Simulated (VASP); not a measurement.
Write the native input for VASP 6.6.1 that does the following.

```
Task                   : single point
Functional             : PBE
Potentials or basis    : VASP PAW PBE potentials, release 64 (In_d, Ag)
Cutoff                 : 520 eV
k mesh                 : 14 × 14 × 14
Occupations            : gaussian, width 0.15 eV
Spin                   : no spin polarisation
Dipole correction      : no
Further INCAR settings : ALGO = Fast; EDIFF = 1e-07; NBANDS = 19
```

The structure of InAg lies in POSCAR:

```
InAg
1.0
    3.4647886600      0.0000000000      0.0000000000
    0.0000000000      3.4647886600      0.0000000000
    0.0000000000      0.0000000000      3.4647886600
In Ag
1 1
Direct
    0.5000000000      0.5000000000      0.5000000000
   -0.0624876067     -0.0624876067     -0.0624876067
```

The cell comes from a database or a generator and needn't be the stable form of this composition.

The cell isn't the ideal one: all Ag atoms moved +0.375 Å, as atom 2 towards its neighbour atom 1 (In) at 3.001 Å.

The input as run:

INCAR

```
SYSTEM = InAg
PREC = Accurate ; ENCUT = 520
EDIFF = 1E-7 ; ISMEAR = 0
SIGMA = 0.15 ; LREAL = .False.
LASPH = .True. ; NELM = 100
ALGO = Fast ; ISIF = 2
LWAVE = .False. ; LCHARG = .False.
GGA = PE ; NBANDS = 19
```

KPOINTS

```
Automatic mesh
0
Gamma
  14 14 14
  0 0 0
```

Potentials or basis: VASP PAW PBE potentials, release 64 (In_d, Ag).

Run with:

```sh
$ cat potpaw_PBE.64/In_d/POTCAR potpaw_PBE.64/Ag/POTCAR > POTCAR
$ mpirun -np 1 vasp_std > vasp.out
```

Results of the run:

| Quantity | Value |
| --- | --- |
| Pressure | 5.5 GPa |
| Largest force | 1.200 eV/Å |
| Band gap on the k mesh | none (metal or under the smearing width) |

Caveat: forces of over 1 eV/Å show positions far from the minimum, so gaps and moduli don't describe the material at rest.

Wall time 110 s on 1 thread of Intel(R) Xeon(R) 6975P-C (Granite Rapids), on a shared host, peak memory 0.34 GiB.
